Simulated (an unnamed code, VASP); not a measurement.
# Cross-check of SnS between VASP and the unnamed code

Wanted: the spread between two codes on one cell, functional and k mesh. The cell comes out of the VASP series on this material, whose earlier steps may have relaxed, scaled or displaced it; both programs get it as it stands.

Calculated with the unnamed code; plane waves, with VASP 6.6.1 beside it; relaxation of cell and atoms at LDA and band structure at PBE0.

**1. The starting structure**

It takes space group Fm-3m (No. 225, cubic). Conventional cell: a = 5.680 Å, b = 5.680 Å, c = 5.680 Å, α = 90.00°, β = 90.00°, γ = 90.00°. Sn has 6 S at 2.84 Å nearest. S has 6 Sn at 2.84 Å nearest. Farther neighbours and most contacts between anions are not listed.

As a file:

```cif
data_structure
_symmetry_space_group_name_H-M 'P 1'
_symmetry_Int_Tables_number 1
_cell_length_a 4.0164
_cell_length_b 4.0164
_cell_length_c 4.0164
_cell_angle_alpha 60.000
_cell_angle_beta 60.000
_cell_angle_gamma 60.000
_cell_volume 45.81
loop_
_atom_site_label
_atom_site_type_symbol
_atom_site_fract_x
_atom_site_fract_y
_atom_site_fract_z
_atom_site_occupancy
Sn1 Sn 0.50000 0.50000 0.50000 1
S2 S 0.00000 0.00000 0.00000 1
```

**2. The unnamed code: relaxation of cell and atoms, LDA**

The unnamed code runs on its default PAW (the set named soft_2) files.

The relaxed volume is the usual yardstick between codes: its relative difference is about their pressure difference at one cell divided by the bulk modulus.

Contents of input.yaml:

```yaml
crystal:
  lattice:
    - [0.0, 2.8400147548, 2.8400147548]
    - [2.8400147548, 0.0, 2.8400147548]
    - [2.8400147548, 2.8400147548, 0.0]
  atoms:
    - { symbol: Sn, position: [0.5, 0.5, 0.5] }
    - { symbol: S, position: [0.0, 0.0, 0.0] }
hamiltonian:
  xc: lda
  pseudopotentials: { kind: paw }
kpoints:
  mp_grid: { grid: [6, 6, 6] }
scf:
  occupations: { method: gaussian, width: 0.03 }
relax:
  f_tol: 0.01
  max_steps: 60
  cell: { stress_tol: 0.05 }
output:
  forces: true
  stress: true
  write_density: true
  write_potential: true
  elf: true
  volumetric_format: npy
```

Launch:

```
$ dft run input.yaml --threads 4 --pin off --max-ram 9216MiB --backend cpu --events-out ev --progress --plain --runs-dir out
```

Numbers of over 12 decimals in the logs are rounded to 6 here.

The log of the run:

```text
Engine: dft, x86_64-unknown-linux-gnu
Pseudopotentials: kind: paw
Pseudopotential: Sn, paw, valence charge 14, recommended cutoff 420 eV (normal), Sn.paw
Pseudopotential: S, paw, valence charge 6, recommended cutoff 420 eV (normal), S.paw
Functional definition: SPW92
  exchange = slater_x
  correlation = pw_c
Crystal: 2 atoms, lattice volume = 45.813 Å³
Basis set: ecut = 420 eV, 893 PW (Γ)
Bands: 14, of which v1, the nominal top of the filled ones, is band 10 counted from 1 (9 counted from 0)
Symmetry: 48 space group operations
Space group: Fm-3m (ITA 225), of the structure as read, at distance tolerance 3.6e-5 Å
k-points: 16 of 216
Non-local potential: Sn, projectors of the file, l = 0: 2, l = 1: 2, l = 2: 2, l = 3: 2
Non-local potential: S, projectors of the file, l = 0: 2, l = 1: 2, l = 2: 2
PAW form: soft (Blöchl's): semilocal exchange-correlation on the pseudo side does not see the compensation charge
PAW frozen core: Sn, regenerated for the run's functional, and the local potential with it (the file was generated under x = pbe(κ = 0.804, μ = 0.219515), c = pbe(β = 0.066725))
PAW frozen core: S, regenerated for the run's functional, and the local potential with it (the file was generated under x = pbe(κ = 0.804, μ = 0.219515), c = pbe(β = 0.066725))
PAW one-centre angular grid: Sn, 590 points (default); XC on 64 Gauss nodes
PAW one-centre angular grid: S, 110 points (default); XC on 64 Gauss nodes
Initial density: superposition of atomic densities (neutral atoms: chi_scale 0, normalization atom), corrected by the library's trained network
Initial wavefunctions: pseudopotential atomic-orbital guess
Functional: x = slater, c = lda
SCF iter   1: F=—  HF=-6749.990875 eV  |F-HF|=—  |Δ(HF+E_count)|=         —  Δρ=7.19e-3  dr2=2.96e-2  ethr=1.77e-3  ⟨swp⟩=6.1  Hψ=1335  notcnv=0
preconditioner: auto → none  [insulator: Δε(μ)=1.040 eV  Ē_g=17.638 eV  σ=0.030 eV  W_gap=1.00  n_scr=14 (ndim 8)  ℏωp=24.5 eV  f_vac=0.000  D(μ)=0.00/eV (n_scr^D=0)  ε∞_Penn≈2.9]
SCF iter   2: F=—  HF=-6749.980829 eV  |F-HF|=—  |Δ(HF+E_count)|=   1.00e-2  Δρ=3.09e-3  dr2=6.49e-3  ethr=1.48e-4  ⟨swp⟩=2.5  Hψ=456  notcnv=0
SCF iter   3: F=—  HF=-6749.978759 eV  |F-HF|=—  |Δ(HF+E_count)|=   2.07e-3  Δρ=4.69e-4  dr2=1.26e-4  ethr=3.24e-5  ⟨swp⟩=2.3  Hψ=302  notcnv=0
SCF iter   4: F=—  HF=-6749.978729 eV  |F-HF|=—  |Δ(HF+E_count)|=   2.92e-5  Δρ=4.77e-5  dr2=2.38e-7  ethr=6.29e-7  ⟨swp⟩=2.1  Hψ=276  notcnv=0
SCF iter   5: F=—  HF=-6749.978735 eV  |F-HF|=—  |Δ(HF+E_count)|=   5.46e-6  Δρ=1.10e-5  dr2=1.88e-8  ethr=1.19e-9  ⟨swp⟩=2.2  Hψ=387  notcnv=0
SCF iter   6: F=-6749.978735 eV  HF=-6749.978735 eV  |F-HF|=1.07e-9  |Δ(HF+E_count)|=   1.49e-8  Δρ=1.40e-6  dr2=9.27e-10  ethr=9.38e-11  ⟨swp⟩=5.3  Hψ=1221  notcnv=0
SCF 1 converged in 6 iterations: F = -6749.978735 eV  dr2 = 9.27e-10
  greatest PAW one-centre occupation: 0.993 electrons in one spin orbital (limit 2), on the Sn atom at site 0 (counted from 0), in its partial waves of l = 2
relax step   1: F+E_penalty+E_count = -6749.97873497 eV  Δ(F+E_penalty+E_count) = +0.000e0 eV  max|allowed force component| = 4.917e-29 eV/Å  Δτ_max = 0.0000 Å  P = -0.107 GPa  Ω = 45.813 Å³  (6 SCF iters, dr2 threshold 1.00e-7 eV, accepted)
[...]
relax step   2: F+E_penalty+E_count = -6749.97876919 eV  Δ(F+E_penalty+E_count) = -3.423e-5 eV  max|allowed force component| = 7.297e-30 eV/Å  Δτ_max = 0.0000 Å  P = +0.079 GPa  Ω = 45.684 Å³  energy of the carried Pulay correction = +2.268e-5 eV  (6 SCF iters, accepted)
[...]
relax step   3: F+E_penalty+E_count = -6749.97877308 eV  Δ(F+E_penalty+E_count) = -3.891e-6 eV  max|allowed force component| = 4.478e-30 eV/Å  Δτ_max = 0.0000 Å  P = -0.000 GPa  Ω = 45.739 Å³  energy of the carried Pulay correction = +1.306e-5 eV  (6 SCF iters, accepted)
[...]
relax step   4: F+E_penalty+E_count = -6749.97874785 eV  Δ(F+E_penalty+E_count) = +2.523e-5 eV  max|allowed force component| = 2.622e-29 eV/Å  Δτ_max = 0.0000 Å  P = -0.000 GPa  Ω = 45.739 Å³  stress off target by 1.12e-5 GPa  SCF on the basis re-selected at this cell (its energy is not comparable with the rows above)  (8 SCF iters)
basis re-selected at this cell: Δ(F+E_penalty+E_count) = +2.523e-5 eV, ΔP = +0.000 GPa vs the last step (what re-selecting the basis moved, of the pressure what is left beyond the Pulay correction that the steps carried, after the strain that the cell walked since its last selection, with what the two solves' SCF thresholds leave and, on support functions, any second-order correction that the steps lacked; it is no m [...]
SCF converged after 8 iterations
Free energy (F): -6749.978748 eV
Harris-Foulkes:  -6749.978748 eV  (|F-HF|=9.09e-13)
Internal energy: -6749.978748 eV  (E = F + TS)
E sigma→0 (E₀):  -6749.978748 eV
Fermi energy:    9.640014 eV
--- Per-component energies (eV) ---
  E_band       = -89.740763
  E_kinetic    = 293.795644
  E_local      = -1013.123759  (includes V_loc(G=0)·N_el)
  E_nonlocal   = 1.288278
  E_hartree    = 585.311055
  E_xc         = -476.617654
  E_vxc        = -187.709753  (∫ρ·V_xc dr)
  E_paw        = -4559.996554  (= ΣΔE_a)
  E_vpaw       = -354.613283  (= ΣTr[D̂ρ^β])
  E_aug_tail   = 0.000001  (compensation charges beyond the density's cutoff)
  E_ewald      = -1581.213855
  E_core_change = 0.578096  (= ΣΔE_core)
  E_smearing   = -0.000000  (= −TS)
  E_closure    = 0.000000  (closes the sum)
  Σ components = -6749.978748   (vs F -6749.978748, Δ=0.00e0)
--- Forces (eV/Å), atoms counted from 1 ---
  atom   1  Sn     0.00000000    -0.00000000     0.00000000
  atom   2  S      0.00000000     0.00000000     0.00000000
  max |Σ_I F_I| component: 5.27e-29 eV/Å
--- Stress (GPa, compression-positive) ---
       -0.000011      -0.000000      -0.000000
       -0.000000      -0.000011       0.000000
       -0.000000      -0.000000      -0.000011
  P = ⅓ Tr σ = -0.0000 GPa (-0.000 kbar)
--- Band table (eV; the first three rows and the last of 16) ---
  k-point 0: bands = [... 6 lower, 4.5817, 6.5011, 6.5011, 6.5011, 14.2788, 14.2788, 14.2788, 15.0867]
  k-point 1: bands = [... 6 lower, 3.2233, 6.5392, 6.5392, 7.5964, 12.5400, 12.8068, 12.8068, 15.3816]
  k-point 2: bands = [... 6 lower, 1.4263, 6.6598, 6.6598, 8.6900, 10.8606, 11.2156, 11.2156, 16.2343]
  k-point 15: bands = [... 6 lower, 2.2240, 3.3377, 4.3267, 7.2342, 12.1603, 12.9615, 14.4197, 15.9104]
--- Relaxed structure (3 steps of the walk, 3 accepted, 1 SCFs on fresh bases) ---
  F+E_penalty+E_count = -6749.97874785 eV   max|allowed force component| = 2.622e-29 eV/Å   (the final SCF, on the basis selected at the relaxed cell)
  cell:  # Å, volume = 45.7389 Å³
    - [0, 2.838475, 2.838475]
    - [2.838475, 0, 2.838475]
    - [2.838475, 2.838475, 0]
  atoms:
    - { symbol: Sn, position: [0.5, 0.5, 0.5] }
    - { symbol: S, position: [0, 0, 0] }
```

Wall time 0.79 s (4 threads of Intel Xeon 6975P-C (Granite Rapids), shared host); peak memory 0.37 GiB; 2 s of CPU time.

**3. VASP: relaxation of cell and atoms, LDA**

The same cell, functional (in two slightly different forms), mesh and smearing now go to VASP, with its own data sets and cutoff.

Lines of VASP's logs that name or quote its potential files are left out.

Contents of INCAR:

```
SYSTEM = SnS
PREC = Accurate
ENCUT = 450
EDIFF = 1E-06
NELM = 100
ISMEAR = 0
SIGMA = 0.03
LREAL = .FALSE.
ALGO = Normal
GGA = CA
NBANDS = 16
LORBIT = 11
LWAVE = .FALSE.
LCHARG = .FALSE.
KPAR = 4
IBRION = 2
NSW = 50
ISIF = 3
EDIFFG = -0.006
```

Contents of POSCAR:

```
SnS
1.0
    0.0000000000      2.8400147548      2.8400147548
    2.8400147548      0.0000000000      2.8400147548
    2.8400147548      2.8400147548      0.0000000000
Sn S
1 1
Direct
    0.5000000000      0.5000000000      0.5000000000
    0.0000000000      0.0000000000      0.0000000000
```

Contents of KPOINTS:

```
Automatic mesh
0
Gamma
6 6 6
0 0 0
```

PAW data sets: Sn_d and S (LDA family, release 64).

Launch:

```
$ mpirun -np 4 vasp_std
```

The log of the run:

```text
[banner, memory and clock lines left out]
running    4 mpi-ranks, on    1 nodes
 distrk:  each k-point on    1 cores,    4 groups
 distr:  one band on    1 cores,    1 groups

 POSCAR found type information on POSCAR SnS
 POSCAR found :  2 types and       2 ions
 LDA part: xc-table for (Slater(with rela. corr.)+CA(PZ))
 , standard interpolation
 POSCAR, INCAR and KPOINTS ok, starting setup
 FFT: planning ... GRIDC
 FFT: planning ... GRID_SOFT
 FFT: planning ... GRID
 WAVECAR not read
 entering main loop
       N       E                     dE             d eps       ncg     rms          rms(c)
DAV:   1     0.116636354027E+03    0.11664E+03   -0.93837E+03   528   0.148E+03
DAV:   2    -0.517488166848E+00   -0.11715E+03   -0.11406E+03   560   0.353E+02
DAV:   3    -0.101280926771E+02   -0.96106E+01   -0.95863E+01   672   0.866E+01
DAV:   4    -0.103375335213E+02   -0.20944E+00   -0.20941E+00   616   0.145E+01
DAV:   5    -0.103441187490E+02   -0.65852E-02   -0.65849E-02   720   0.242E+00    0.656E+00
DAV:   6    -0.100825319484E+02    0.26159E+00   -0.74488E-01   760   0.533E+00    0.440E+00
DAV:   7    -0.100756869071E+02    0.68450E-02   -0.71524E-02   696   0.137E+00    0.195E+00
DAV:   8    -0.100731253998E+02    0.25615E-02   -0.68009E-03   632   0.704E-01    0.114E-01
DAV:   9    -0.100729876971E+02    0.13770E-03   -0.80725E-04   832   0.203E-01    0.654E-02
DAV:  10    -0.100729983546E+02   -0.10657E-04   -0.58653E-05   608   0.498E-02    0.194E-02
DAV:  11    -0.100729983423E+02    0.12309E-07   -0.39405E-06   688   0.186E-02
   1 F= -.10072998E+02 E0= -.10072998E+02  d E =-.100730E+02
 curvature:   0.00 expect dE= 0.000E+00 dE for cont linesearch  0.000E+00
 trial: gam= 0.00000 g(F)=  0.432E-58 g(S)=  0.262E-05 ort = 0.000E+00 (trialstep = 0.100E+01)
 search vector abs. value=  0.262E-05
 reached required accuracy - stopping structural energy minimisation
```

From OUTCAR (step 3):

```text
ion  position               nearest neighbor table
   1  0.500  0.500  0.500-   2 2.84   2 2.84   2 2.84   2 2.84   2 2.84   2 2.84
   2  0.000  0.000  0.000-   1 2.84   1 2.84   1 2.84   1 2.84   1 2.84   1 2.84

  LATTYP: Found a face centered cubic cell.
 ALAT       =     5.6800295096

 Subroutine GETGRP returns: Found 48 space group operations
 (whereof 48 operations were pure point group operations)

The static configuration has the point symmetry O_h .

 Found     16 irreducible k-points:

   k-points           NKPTS =     16   k-points in BZ     NKDIM =     16   number of bands    NBANDS=     16

   dimension x,y,z NGX =    28 NGY =   28 NGZ =   28
   dimension x,y,z NGXF=    56 NGYF=   56 NGZF=   56

   ENCUT  =  450.0 eV  33.07 Ry    5.75 a.u.   6.95  6.95  6.95*2*pi/ulx,y,z

   NELECT =      20.0000    total number of electrons

 k-points in reciprocal lattice and weights: Automatic mesh
   0.00000000  0.00000000  0.00000000       0.005
   0.16666667  0.00000000  0.00000000       0.037
   0.33333333  0.00000000  0.00000000       0.037
   0.50000000  0.00000000  0.00000000       0.019
   0.16666667  0.16666667  0.00000000       0.028
   0.33333333  0.16666667  0.00000000       0.111
   0.50000000  0.16666667  0.00000000       0.111
  -0.33333333  0.16666667  0.00000000       0.111
  -0.16666667  0.16666667  0.00000000       0.056
[...]
-0.33333333  0.33333333  0.16666667       0.111
  -0.33333333  0.50000000  0.16666667       0.056

 average (electrostatic) potential at core
       1 -99.7509       2 -85.2691

 E-fermi :   7.1329

 k-point     1 :       0.0000    0.0000    0.0000
  band No.  band energies     occupation
    ...
      6      -7.3052      2.00000
      7       2.4759      2.00000
      8       4.3618      2.00000
      9       4.3618      2.00000
     10       4.3618      2.00000
     11      12.1343      0.00000
     12      12.1343      0.00000
     13      12.1343      0.00000
     14      12.9787      0.00000
     15      12.9787      0.00000
    ...

 k-point     2 :       0.1667    0.0000    0.0000
  band No.  band energies     occupation
    ...
      6      -7.0561      2.00000
      7       1.1096      2.00000
      8       4.3998      2.00000
      9       4.3998      2.00000
     10       5.4660      2.00000
     11      10.4050      0.00000
     12      10.6730      0.00000
     13      10.6730      0.00000
     14      13.2538      0.00000
     15      13.6966      0.00000
    ...

 k-point     3 :       0.3333    0.0000    0.0000
  band No.  band energies     occupation
    ...
      6      -6.4325      2.00000
      7      -0.6879      2.00000
      8       4.5198      2.00000
      9       4.5198      2.00000
     10       6.5601      2.00000
     11       8.7308      0.00000
     12       9.0829      0.00000
     13       9.0829      0.00000
     14      14.1003      0.00000
     15      15.3899      0.00000
    ...

  Total       -0.0060227     -0.0060227     -0.0060227      0.0000000     -0.0000000      0.0000000
  in kB       -0.2106250     -0.2106250     -0.2106250      0.0000000     -0.0000000      0.0000000
  external PRESSURE =      -0.2106250 kB  Pullay stress =       0.0000000 kB

  energy-cutoff  :      450.00
  volume of cell :       45.81
      direct lattice vectors                 reciprocal lattice vectors
     0.000000000  2.840014755  2.840014755    -0.176055423  0.176055423  0.176055423
     2.840014755  0.000000000  2.840014755     0.176055423 -0.176055423  0.176055423
     2.840014755  2.840014755  0.000000000     0.176055423  0.176055423 -0.176055423

 POSITION                                       TOTAL-FORCE (eV/Angst)
 -----------------------------------------------------------------------------------
      2.84001      2.84001      2.84001         0.000000     -0.000000     -0.000000
      0.00000      0.00000      0.00000        -0.000000      0.000000      0.000000
 -----------------------------------------------------------------------------------
    total drift:                                0.000000      0.000000      0.000000

  FREE ENERGIE OF THE ION-ELECTRON SYSTEM (eV)
  ---------------------------------------------------
  free  energy   TOTEN  =       -10.0729983423 eV

  energy  without entropy=      -10.0729983422  energy(sigma->0) =      -10.07299834

 reached required accuracy - stopping structural energy minimisation

 total charge
# of ion       s       p       d       tot
------------------------------------------
    1        1.395   0.715  10.008  12.118
    2        1.369   2.291   0.000   3.660
--------------------------------------------------
tot          2.764   3.006  10.008  15.778

[... 3 further parts left out ...]
```

CONTCAR:

```
SnS
   1.00000000000000
     0.0000000000000000    2.8400147547999999    2.8400147547999999
     2.8400147547999999    0.0000000000000000    2.8400147547999999
     2.8400147547999999    2.8400147547999999    0.0000000000000000
  Sn              S
     1     1
Direct
     0.5000000000000000    0.5000000000000000    0.5000000000000000
     0.0000000000000000    0.0000000000000000    0.0000000000000000
```

**4. Comparison**

Known differences besides the PAW data sets themselves: the two LDA forms differ slightly; both relaxations stop at a tolerance, which leaves soft axes loose, and VASP keeps its plane-wave basis; the cutoff is 420 eV in the unnamed code and 450 eV in VASP; the unnamed code makes its cores anew for this functional, VASP keeps those of its LDA data sets; the unnamed code adds a Pulay correction to the stress that steers its cell, VASP none. Total energies have different zeros and are not compared.

Both answers:

```
                                         quantity  unnamed  VASP  difference
                                      volume (Å³)   45.74  45.81     -0.16 %
edge a after relaxation, in the typed setting (Å)   4.014  4.016     -0.05 %
```

The walks stopped with 0.00 GPa left in the unnamed code and -0.02 GPa in VASP; each walk ends within a tolerance, so the volume difference is uncertain by about these residues over the bulk modulus, most in soft cells.

**5. The unnamed code: band structure, PBE0**

The same path points are solved in both programs, so levels can be compared one by one. The cell compared in this pair holds 48.78 Å³, against 45.81 Å³ for the pair before.

Contents of input.yaml:

```yaml
crystal:
  lattice:
    - [0.0, 2.9, 2.9]
    - [2.9, 0.0, 2.9]
    - [2.9, 2.9, 0.0]
  atoms:
    - { symbol: Sn, position: [0.5, 0.5, 0.5] }
    - { symbol: S, position: [0.0, 0.0, 0.0] }
hamiltonian:
  xc: pbe0
  pseudopotentials: { kind: paw }
kpoints:
  mp_grid: { grid: [4, 4, 4] }
  band_path:
    path:
      - [0.0, 0.0, 0.0]
      - [0.5, 0.0, 0.5]
      - [0.5, 0.22222, 0.72222]
      - [0.40278, 0.34722, 0.75]
      - [0.125, 0.125, 0.25]
      - [0.27778, 0.27778, 0.27778]
      - [0.55556, 0.38889, 0.55556]
      - [0.58333, 0.25, 0.66667]
      - [0.5, 0.30556, 0.69444]
      - [0.5, 0.47222, 0.52778]
      - [0.48611, 0.48611, 0.52778]
      - [0.625, 0.25, 0.625]
      - [0.5, 0.0, 0.5]
    npoints: 1
scf:
  occupations: { method: gaussian, width: 0.03 }
  n_extra_bands: 7
output:
  forces: true
  stress: true
  eigenvalues: true
  write_density: true
  write_potential: true
  elf: true
  volumetric_format: npy
```

Launch:

```
$ dft run input.yaml --threads 4 --pin off --max-ram 9216MiB --backend cpu --events-out ev --progress --plain --runs-dir out
```

The log of the run:

```text
[...]
--- Band table (eV; the first three rows and the last of 8) ---
  k-point 0: bands = [... 6 lower, 2.8277, 4.9914, 4.9914, 4.9914, 14.4392, 14.4392, 14.4392, 15.3741, ... 3 higher]
  k-point 1: bands = [... 6 lower, 0.4709, 5.0881, 5.0881, 6.9911, 11.5164, 12.0065, 12.0065, 15.8611, ... 3 higher]
  k-point 2: bands = [... 6 lower, -1.2107, 5.2292, 5.2292, 8.4987, 9.4670, 10.6439, 10.6439, 17.8512, ... 3 higher]
  k-point 7: bands = [... 6 lower, 0.3276, 2.2445, 2.2445, 6.8527, 10.9922, 13.9028, 13.9028, 17.3275, ... 3 higher]
[key lines of the parts left out:]
Free energy (F): -6931.013926 eV
Fermi energy:    8.982851 eV
P = ⅓ Tr σ = -1.6244 GPa (-16.244 kbar)
```

Run time: 9.6 s. Hardware: 4 threads; peak memory 0.7 GiB; 33 s of CPU time.

(Part 1 of 2 ends here.)

[Lines on the potential files, build, host, timing and source positions are cut from VASP's logs without a mark.]

[Logs are printed without paths, hosts, clocks, repeated set-up lines and the standing remarks that a program may print on its own settings, such as how far it seeks lower states.]

[Hosts, paths, dates, database ids (printed as entryN), source tags and the programs' standing remarks are cut or masked in the printed files.]
